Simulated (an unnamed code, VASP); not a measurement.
**Si100C (amorphous Si): VASP beside the unnamed code**

Aim: how closely do two programs agree when they are given the same cell, functional and k mesh? Of the first pair: The structure shown is the start of the unnamed-code relaxation below; VASP solves that cell, so the two are compared at the walk's first step.

Program: the unnamed code. Level of theory: plane waves, with VASP 6.6.1 beside it; PBE. Results are calculated unless marked as measured.

### 1. Starting point

The cell holds 101 atoms: 100 Si and 1 C. Cell: a = 12.624 Å, b = 12.624 Å, c = 12.624 Å, α = 90.0°, β = 90.0°, γ = 90.0°. It derives from Si (amorphous Si). As first built, before any earlier steps moved the atoms or strained the cell (in the runner's words): 101 atoms (101 Si) placed at random at 2.34 g/cm^3, melted at 2500 K for 10 ps at fixed volume with the modified Tersoff potential (Kumagai, Izumi, Hara and Sakai, Comput. Mater. Sci. 39, 457 (2007)). Quenched from 2500 K to 300 K at 20 K/ps and fixed volume, held 5 ps. Nearest the centre at fractional (0.904, 0.319, 0.117): C101 at 0.00 Å, Si46 at 2.35 Å, Si40 at 2.37 Å, Si14 at 2.39 Å, Si72 at 2.43 Å, Si8 at 3.48 Å, Si53 at 3.53 Å, Si3 at 3.59 Å.

### 2. The unnamed code: relaxation, PBE

The unnamed code runs on its PAW soft_1 files.

The two programs are compared at the cell with which this relaxation starts, whose forces are those of its first step.

input.yaml reads:

```yaml
crystal:
  lattice:
    - [12.6245, 0.0, 0.0]
    - [0.0, 12.6245, 0.0]
    - [0.0, 0.0, 12.6245]
  atoms:
    - { symbol: Si, position: [0.07713, 0.94546, 0.16477] }
    - { symbol: Si, position: [0.44961, 0.99135, 0.0776] }
    - { symbol: Si, position: [0.68662, 0.34549, 0.93561] }
[... 2 atom lines left out ...]
    - { symbol: Si, position: [0.83419, 0.57415, 0.46207] }
[... 1 atom line left out ...]
    - { symbol: Si, position: [0.78571, 0.47064, 0.31411] }
[... 2 atom lines left out ...]
    - { symbol: Si, position: [0.65562, 0.63772, 0.90201] }
[... 2 atom lines left out ...]
    - { symbol: Si, position: [0.88269, 0.31163, 0.30528] }
    - { symbol: Si, position: [0.32075, 0.41418, 0.20216] }
[... 5 atom lines left out ...]
    - { symbol: Si, position: [0.90148, 0.98793, 0.07703] }
[... 1 atom line left out ...]
    - { symbol: Si, position: [0.88744, 0.39211, 0.71557] }
[... 2 atom lines left out ...]
    - { symbol: Si, position: [0.60451, 0.42835, 0.31173] }
[... 4 atom lines left out ...]
    - { symbol: Si, position: [0.63717, 0.105, 0.26055] }
[... 2 atom lines left out ...]
    - { symbol: Si, position: [0.72363, 0.90002, 0.46026] }
    - { symbol: Si, position: [0.06614, 0.12241, 0.32082] }
[... 1 atom line left out ...]
    - { symbol: Si, position: [0.42742, 0.4054, 0.87097] }
    - { symbol: Si, position: [0.1922, 0.18952, 0.01257] }
[... 1 atom line left out ...]
    - { symbol: Si, position: [0.97352, 0.25255, 0.61734] }
[... 4 atom lines left out ...]
    - { symbol: Si, position: [0.34508, 0.01613, 0.23468] }
    - { symbol: Si, position: [0.99201, 0.59537, 0.12476] }
[... 5 atom lines left out ...]
    - { symbol: Si, position: [0.7429, 0.75617, 0.19863] }
    - { symbol: Si, position: [0.22897, 0.51023, 0.33493] }
    - { symbol: Si, position: [0.80862, 0.57794, 0.16259] }
    - { symbol: Si, position: [0.49473, 0.48828, 0.16625] }
[... 2 atom lines left out ...]
    - { symbol: Si, position: [0.57816, 0.24562, 0.68094] }
    - { symbol: Si, position: [0.01076, 0.99077, 0.84895] }
[... 1 atom line left out ...]
    - { symbol: Si, position: [0.58029, 0.94892, 0.34854] }
[... 2 atom lines left out ...]
    - { symbol: Si, position: [0.23192, 0.7982, 0.51956] }
    - { symbol: Si, position: [0.04685, 0.16698, 0.89582] }
    - { symbol: Si, position: [0.67525, 0.08142, 0.78064] }
    - { symbol: Si, position: [0.91737, 0.00843, 0.26683] }
    - { symbol: Si, position: [0.97511, 0.46927, 0.87183] }
    - { symbol: Si, position: [0.0858, 0.63473, 0.28218] }
[... 2 atom lines left out ...]
    - { symbol: Si, position: [0.56436, 0.79216, 0.25033] }
[... 2 atom lines left out ...]
    - { symbol: Si, position: [0.19963, 0.75133, 0.78822] }
[... 3 atom lines left out ...]
    - { symbol: Si, position: [0.49603, 0.82057, 0.68171] }
    - { symbol: Si, position: [0.02233, 0.27799, 0.42918] }
[... 1 atom line left out ...]
    - { symbol: Si, position: [0.31236, 0.28644, 0.53077] }
[... 1 atom line left out ...]
    - { symbol: Si, position: [0.54542, 0.94435, 0.8134] }
[... 1 atom line left out ...]
    - { symbol: Si, position: [0.32921, 0.14224, 0.4091] }
[... 5 atom lines left out ...]
    - { symbol: Si, position: [0.59299, 0.15834, 0.51654] }
    - { symbol: Si, position: [0.52562, 0.37235, 0.02432] }
    - { symbol: Si, position: [0.7177, 0.16139, 0.94552] }
[... 1 atom line left out ...]
    - { symbol: Si, position: [0.60325, 0.82138, 0.93664] }
[... 1 atom line left out ...]
    - { symbol: Si, position: [0.26756, 0.86535, 0.34705] }
    - { symbol: Si, position: [0.61868, 0.07602, 0.07911] }
[... 1 atom line left out ...]
    - { symbol: Si, position: [0.95583, 0.70607, 0.39963] }
kpoints:
  mp_grid: { grid: [1, 1, 1] }
hamiltonian:
  xc: pbe
  pseudopotentials: { kind: paw, paw: { folder: soft_1 } }
scf:
  occupations: { method: fermi_dirac, width: 0.025 }
output:
  forces: true
  eigenvalues: true
relax:
  f_tol: 0.05
  max_steps: 90
```

The run is started by

```console
dft run input.yaml --threads 4 --pin off --max-ram 8192MiB --backend cpu --events-out ev --progress --plain --runs-dir out
```

Numbers of over 12 decimals in the logs are rounded to 6 here.

Log:

```text
Engine: dft, aarch64-unknown-linux-gnu
Pseudopotentials: kind: paw
Pseudopotential: Si, paw, valence charge 4, recommended cutoff 420 eV (normal), soft_1/Si.paw
Pseudopotential: C, paw, valence charge 4, recommended cutoff 420 eV (normal), soft_1/C.paw
Functional definition: PBE
  parameter kappa = 0.804
  parameter beta = 0.066725
  exchange = pbe_x(kappa = kappa, mu = beta*pi^2/3)
  correlation = pbe_c(beta = beta)
Crystal: 101 atoms, lattice volume = 2012.068 Å³
Basis set: ecut = 420 eV, 39223 PW (Γ), exchange–correlation on 180×180×180 points (8 copies of the dense FFT grid, shifted against one another)
Bands: 303, of which v1, the nominal top of the filled ones, is band 202 counted from 1 (201 counted from 0)
Symmetry: 1 space group operations
Space group: P1 (ITA 1), of the structure as read, at distance tolerance 1.3e-4 Å
k-points: 1
Non-local potential: Si, projectors of the file, l = 0: 2, l = 1: 2, l = 2: 1
Non-local potential: C, projectors of the file, l = 0: 2, l = 1: 2, l = 2: 1
PAW form: soft (Blöchl's): semilocal exchange-correlation on the pseudo side does not see the compensation charge
PAW one-centre angular grid: Si, 110 points (default); XC on 64 Gauss nodes
PAW one-centre angular grid: C, 110 points (default); XC on 64 Gauss nodes
Initial density: superposition of atomic densities (chi_scale 0.1, normalization cell, long waves kept (reshape's long-wave potential 0.18 eV rms))
Initial wavefunctions: pseudopotential atomic-orbital guess
Functional: x = pbe(κ = 0.804, μ = 0.219515), c = pbe(β = 0.066725)
SCF iter   1: F=—  HF=-63815.761271 eV  |F-HF|=—  |Δ(HF+E_count)|=         —  Δρ=4.20e-2  dr2=4.70e1  ethr=3.10e-3  ⟨swp⟩=6.0  Hψ=1432  notcnv=0  defer=70
preconditioner: auto → Resta (q_TF=auto, 2.088 Å⁻¹)  ε∞=5.6  [insulator: Δε(μ)=0.221 eV  Ē_g=7.755 eV  σ=0.025 eV  W_gap=0.98  n_scr=304 (ndim 8)  ℏωp=16.6 eV  f_vac=0.000  D(μ)=1.92/eV (n_scr^D=0)  ε∞_Penn≈5.6]
SCF iter   2: F=—  HF=-63808.858476 eV  |F-HF|=—  |Δ(HF+E_count)|=    6.90e0  Δρ=2.42e-2  dr2=1.38e1  ethr=3.10e-3  ⟨swp⟩=2.0  Hψ=365  notcnv=0  defer=83
SCF iter   3: F=—  HF=-63805.930506 eV  |F-HF|=—  |Δ(HF+E_count)|=    2.93e0  Δρ=2.73e-3  dr2=3.07e-1  ethr=3.10e-3  ⟨swp⟩=3.0  Hψ=440  notcnv=0  defer=83
SCF iter   4: F=—  HF=-63805.983525 eV  |F-HF|=—  |Δ(HF+E_count)|=   5.30e-2  Δρ=1.01e-3  dr2=6.80e-2  ethr=7.59e-5  ⟨swp⟩=5.0  Hψ=405  notcnv=0  defer=83
SCF iter   5: F=—  HF=-63806.006179 eV  |F-HF|=—  |Δ(HF+E_count)|=   2.27e-2  Δρ=3.79e-4  dr2=1.24e-2  ethr=1.68e-5  ⟨swp⟩=2.0  Hψ=321  notcnv=0  defer=83
SCF iter   6: F=—  HF=-63806.011802 eV  |F-HF|=—  |Δ(HF+E_count)|=   5.62e-3  Δρ=1.26e-4  dr2=1.11e-3  ethr=3.06e-6  ⟨swp⟩=2.0  Hψ=386  notcnv=0  defer=83
SCF iter   7: F=—  HF=-63806.012816 eV  |F-HF|=—  |Δ(HF+E_count)|=   1.01e-3  Δρ=3.74e-5  dr2=8.24e-5  ethr=2.74e-7  ⟨swp⟩=2.0  Hψ=342  notcnv=0  defer=83
SCF iter   8: F=—  HF=-63806.012969 eV  |F-HF|=—  |Δ(HF+E_count)|=   1.53e-4  Δρ=1.31e-5  dr2=9.87e-6  ethr=1.55e-8  ⟨swp⟩=19.0  Hψ=2232  notcnv=0
SCF iter   9: F=-63806.012988 eV  HF=-63806.012988 eV  |F-HF|=4.87e-7  |Δ(HF+E_count)|=   1.86e-5  Δρ=3.98e-6  dr2=1.27e-6  ethr=2.44e-9  ⟨swp⟩=4.0  Hψ=1045  notcnv=0
SCF 1 converged in 9 iterations: F = -63806.012988 eV  dr2 = 1.27e-6
  greatest PAW one-centre occupation: 0.676 electrons in one spin orbital (limit 2), on the Si atom at site 44 (counted from 0), in its partial waves of l = 0
relax step   1: F+E_penalty+E_count = -63806.01298842 eV  Δ(F+E_penalty+E_count) = +0.000e0 eV  max|allowed force component| = 1.987e0 eV/Å  Δτ_max = 0.0000 Å  (9 SCF iters, dr2 threshold 6.25e-5 eV, accepted)
Initial density: handed on by an earlier stage of this run
Initial wavefunctions: those handed on with the density
iter 1 solved again at ethr=1.17e-4 eV; its pass at ethr=3.10e-3 eV (dr2=4.73e-1 eV) is discarded
SCF iter   1: F=—  HF=-63807.466185 eV  |F-HF|=—  |Δ(HF+E_count)|=         —  Δρ=4.10e-3  dr2=4.62e-1  ethr=1.17e-4  ⟨swp⟩=2.0  Hψ=1011  notcnv=0  defer=83
preconditioner: auto → Resta (q_TF=auto, 2.088 Å⁻¹)  ε∞=5.7  [insulator: Δε(μ)=0.188 eV  Ē_g=7.648 eV  σ=0.025 eV  W_gap=0.95  n_scr=304 (ndim 8)  ℏωp=16.6 eV  f_vac=0.003  D(μ)=3.57/eV (n_scr^D=6)  ε∞_Penn≈5.7]
SCF iter   2: F=—  HF=-63807.401371 eV  |F-HF|=—  |Δ(HF+E_count)|=   6.48e-2  Δρ=1.86e-3  dr2=7.32e-2  ethr=1.14e-4  ⟨swp⟩=2.0  Hψ=434  notcnv=0  defer=83
SCF iter   3: F=—  HF=-63807.392489 eV  |F-HF|=—  |Δ(HF+E_count)|=   8.88e-3  Δρ=3.91e-4  dr2=4.50e-3  ethr=1.81e-5  ⟨swp⟩=2.0  Hψ=437  notcnv=0  defer=83
SCF iter   4: F=—  HF=-63807.392785 eV  |F-HF|=—  |Δ(HF+E_count)|=   2.95e-4  Δρ=1.04e-4  dr2=7.07e-4  ethr=1.11e-6  ⟨swp⟩=2.0  Hψ=304  notcnv=0  defer=83
iter 5 did not close the SCF: its close was put off for the readings that it lacked (scf_convergence_deferred on its scf_iter line)
[...]
--- Relaxed structure (5 steps of the walk, 5 accepted, 0 SCFs on fresh bases) ---
  F+E_penalty+E_count = -63808.20074793 eV   max|allowed force component| = 4.659e-2 eV/Å
  atoms:
    - { symbol: Si, position: [0.076524, 0.943983, 0.163510] }
    - { symbol: Si, position: [0.449323, 0.990517, 0.078390] }
    - { symbol: Si, position: [0.686073, 0.345118, 0.939749] }
    - { symbol: Si, position: [0.123676, 0.923623, 0.725495] }
    - { symbol: Si, position: [0.257439, 0.828921, 0.950346] }
    - { symbol: Si, position: [0.835407, 0.569293, 0.459911] }
    - { symbol: Si, position: [0.361636, 0.146386, 0.949081] }
    - { symbol: Si, position: [0.787027, 0.466985, 0.308605] }
    - { symbol: Si, position: [0.374209, 0.966108, 0.885611] }
    - { symbol: Si, position: [0.848749, 0.839289, 0.330487] }
    - { symbol: Si, position: [0.654644, 0.641946, 0.900815] }
    - { symbol: Si, position: [0.803027, 0.806363, 0.735795] }
    - { symbol: Si, position: [0.376437, 0.591638, 0.423706] }
    - { symbol: Si, position: [0.886865, 0.313444, 0.266632] }
    - { symbol: Si, position: [0.318618, 0.413173, 0.203708] }
    - { symbol: Si, position: [0.466605, 0.381283, 0.592098] }
    - { symbol: Si, position: [0.950716, 0.706473, 0.679288] }
    - { symbol: Si, position: [0.667562, 0.789456, 0.602347] }
    - { symbol: Si, position: [0.161049, 0.789510, 0.219737] }
    - { symbol: Si, position: [0.182052, 0.020342, 0.425960] }
    - { symbol: Si, position: [0.903726, 1.001846, 0.076217] }
    - { symbol: Si, position: [0.641179, 0.550968, 0.732608] }
    - { symbol: Si, position: [0.886474, 0.391014, 0.714975] }
    - { symbol: Si, position: [0.804455, 0.753338, 0.921635] }
[...]
- { symbol: C, position: [0.909000, 0.323212, 0.108696] }
[...]
- { symbol: Si, position: [0.722961, 0.163673, 0.952191] }
    - { symbol: Si, position: [0.040319, 0.642943, 0.829913] }
    - { symbol: Si, position: [0.604198, 0.823525, 0.939121] }
    - { symbol: Si, position: [0.982861, 0.720828, 0.985444] }
    - { symbol: Si, position: [0.267925, 0.864402, 0.346962] }
    - { symbol: Si, position: [0.617198, 0.077362, 0.080089] }
    - { symbol: Si, position: [0.747406, 0.883880, 0.052837] }
    - { symbol: Si, position: [0.956543, 0.703836, 0.399677] }
```

Run time: 76 s. Hardware: 4 threads of Arm Neoverse V2, shared host; peak memory 2.1 GiB.

Reading the cycles: dr2 is the Hartree energy of the density residual (eV), the measure of convergence; HF is the Harris–Foulkes estimate of the energy, which meets the free energy F at convergence.

### 3. VASP: single point, PBE, start cell, pair 1

The same cell, functional, mesh and smearing now go to VASP, with its own data sets.

Lines of VASP's logs that name or quote its potential files are left out.

INCAR reads:

```
SYSTEM = Si100C
PREC = Accurate
ENCUT = 520
EDIFF = 1E-06
NELM = 120
ISMEAR = -1
SIGMA = 0.025
LREAL = Auto
ALGO = Normal
GGA = PE
NBANDS = 272
LORBIT = 11
LWAVE = .FALSE.
LCHARG = .FALSE.
ISIF = 2
LASPH = .TRUE.
GGA_COMPAT = .FALSE.
EFERMI = MIDGAP
NCORE = 2
```

POSCAR reads:

```
Si100C
1.0
   12.6245000000      0.0000000000      0.0000000000
    0.0000000000     12.6245000000      0.0000000000
    0.0000000000      0.0000000000     12.6245000000
Si C
100 1
Direct
    0.0771278070      0.9454631867      0.1647669215
    0.4496098855      0.9913501525      0.0776030734
    0.6866172918      0.3454869500      0.9356093311
[... 2 atom lines left out ...]
    0.8341874926      0.5741534318      0.4620697849
[... 1 atom line left out ...]
    0.7857103252      0.4706404214      0.3141114500
[... 2 atom lines left out ...]
    0.6556220048      0.6377203058      0.9020080003
[... 2 atom lines left out ...]
    0.8826884233      0.3116321438      0.3052794170
    0.3207493366      0.4141787794      0.2021624619
[... 5 atom lines left out ...]
    0.9014772862      0.9879282348      0.0770327538
[... 1 atom line left out ...]
    0.8874410868      0.3921105786      0.7155689334
[... 2 atom lines left out ...]
    0.6045071092      0.4283496376      0.3117271971
[... 4 atom lines left out ...]
    0.6371737495      0.1050021783      0.2605489326
[... 2 atom lines left out ...]
    0.0661412333      0.1224127688      0.3208206266
    0.2626084201      0.4737930215      0.9083686483
[... 1 atom line left out ...]
    0.1921977108      0.1895203770      0.0125707949
    0.7001306982      0.3746683037      0.7518713612
[... 1 atom line left out ...]
    0.8960909343      0.1654877421      0.0087924274
[... 4 atom lines left out ...]
    0.9920076043      0.5953661531      0.1247574161
    0.0369519585      0.4286110341      0.0484296408
[... 5 atom lines left out ...]
    0.2289674839      0.5102301081      0.3349281160
    0.8086181631      0.5779397204      0.1625886174
    0.4947285041      0.4882807240      0.1662481682
    0.4667432374      0.2035486554      0.0918769060
[... 2 atom lines left out ...]
    0.0107568617      0.9907719118      0.8489524338
    0.7625569329      0.0777614955      0.4981583429
[... 1 atom line left out ...]
    0.1845300804      0.0957107212      0.1744227494
[... 2 atom lines left out ...]
    0.0468533407      0.1669769100      0.8958216167
    0.6752505050      0.0814210464      0.7806408175
    0.9173670244      0.0084280566      0.2668303695
    0.9751118856      0.4692700701      0.8718285873
    0.0858014179      0.6347261278      0.2821814725
    0.8029070458      0.1417561092      0.3278466474
[... 2 atom lines left out ...]
    0.8110895481      0.4550437641      0.0182660699
[... 2 atom lines left out ...]
    0.1687274744      0.3897263258      0.4650798051
[... 3 atom lines left out ...]
    0.0223295972      0.2779912076      0.4291813537
    0.5564893659      0.2491900669      0.3470394867
[... 1 atom line left out ...]
    0.1115212484      0.2569289873      0.7445918650
[... 1 atom line left out ...]
    0.2143609648      0.3723711830      0.0539031249
[... 1 atom line left out ...]
    0.1413600539      0.4369519585      0.7745415660
[... 5 atom lines left out ...]
    0.5256208167      0.3723474197      0.0243177948
    0.7176997109      0.1613925304      0.9455186344
    0.0420689928      0.6462592578      0.8293397758
[... 1 atom line left out ...]
    0.9820111688      0.7237910412      0.9849895045
[... 1 atom line left out ...]
    0.6186779674      0.0760188522      0.0791080835
    0.7449562359      0.8788387659      0.0534595430
[... 1 atom line left out ...]
    0.9038932235      0.3186185592      0.1174303933
```

KPOINTS reads:

```
Automatic mesh
0
Gamma
1 1 1
0 0 0
```

Potentials, in the order of the species: Si and C (PBE family, release 64).

The run is started by

```console
mpirun -np 8 vasp_gam
```

Log:

```text
[banner, memory and clock lines left out]
running    8 mpi-ranks, on    1 nodes
[...]
LDA part: xc-table for (Slater+PW92), standard interpolation
 POSCAR, INCAR and KPOINTS ok, starting setup
[...]
entering main loop
       N       E                     dE             d eps       ncg     rms          rms(c)
DAV:   1     0.195203294290E+04    0.19520E+04   -0.17694E+05   544   0.132E+03
DAV:   2    -0.281689265024E+03   -0.22337E+04   -0.20989E+04   680   0.215E+02
DAV:   3    -0.526102886751E+03   -0.24441E+03   -0.23736E+03   680   0.619E+01
DAV:   4    -0.534667823090E+03   -0.85649E+01   -0.84540E+01   664   0.133E+01
[...]
DAV:  17    -0.525595170978E+03   -0.36197E-05   -0.34233E-06   584   0.274E-03    0.251E-03
DAV:  18    -0.525595172743E+03   -0.17652E-05   -0.17058E-06   464   0.204E-03    0.120E-03
DAV:  19    -0.525595173162E+03   -0.41890E-06   -0.33482E-07   392   0.960E-04
   1 F= -.52559517E+03 E0= -.52559112E+03  d E =-.811148E-02
```

Parts of OUTCAR (step 3):

```text
  FREE ENERGIE OF THE ION-ELECTRON SYSTEM (eV)
  ---------------------------------------------------
  free  energy   TOTEN  =      -525.5951731624 eV

  energy  without entropy=     -525.5870616802  energy(sigma->0) =     -525.59111742
```

The run ends at a pressure of -0.55 GPa, with forces up to 2.3 eV/Å.

### 4. Differences

Known differences besides the potentials themselves: the cutoff is 420 eV in the unnamed code and 520 eV in VASP (PREC = Accurate, projectors in real space). Total energies have different zeros and are not compared.

Forces on 8 of the 101 atoms, those with the largest forces and the largest differences (eV/Å; atoms numbered as in POSCAR):

```csv
atom,"unnamed code x, y, z","VASP x, y, z"
Si8,"0.046, -0.086, -0.132","0.043, -0.083, -0.131"
Si14,"0.157, 0.089, -1.987","0.154, 0.083, -1.982"
Si40,"0.142, 1.843, 1.181","0.142, 1.837, 1.176"
Si46,"-1.759, -1.335, 0.816","-1.755, -1.330, 0.813"
Si69,"0.061, 0.068, -0.099","0.060, 0.064, -0.099"
Si72,"0.922, -1.191, 0.858","0.915, -1.190, 0.854"
Si88,"0.041, -0.030, -0.006","0.033, -0.029, 0.000"
C101,"0.453, 0.729, -1.015","0.449, 0.729, -1.012"
```

The forces differ by 2.5 meV/Å r.m.s., which is 1.0 % of the r.m.s. force of 0.251 eV/Å (both taken over all components).

### 5. The unnamed code: relaxation, PBE

This run makes the geometry at which the two programs are then compared.

The structure compared here is the end of the unnamed-code relaxation.

This is the run of step 2 again, met here at its other cell.

(Part 1 of 2 ends here.)

[Lines on the potential files, build, host, timing and source positions are cut from VASP's logs without a mark.]

[Logs are printed without paths, hosts, clocks, repeated set-up lines and the standing remarks that a program may print on its own settings, such as how far it seeks lower states.]

[Hosts, paths, dates, database ids (printed as entryN), source tags and the programs' standing remarks are cut or masked in the printed files.]

[VASP runs that did not converge can be left out without a line of their own.]
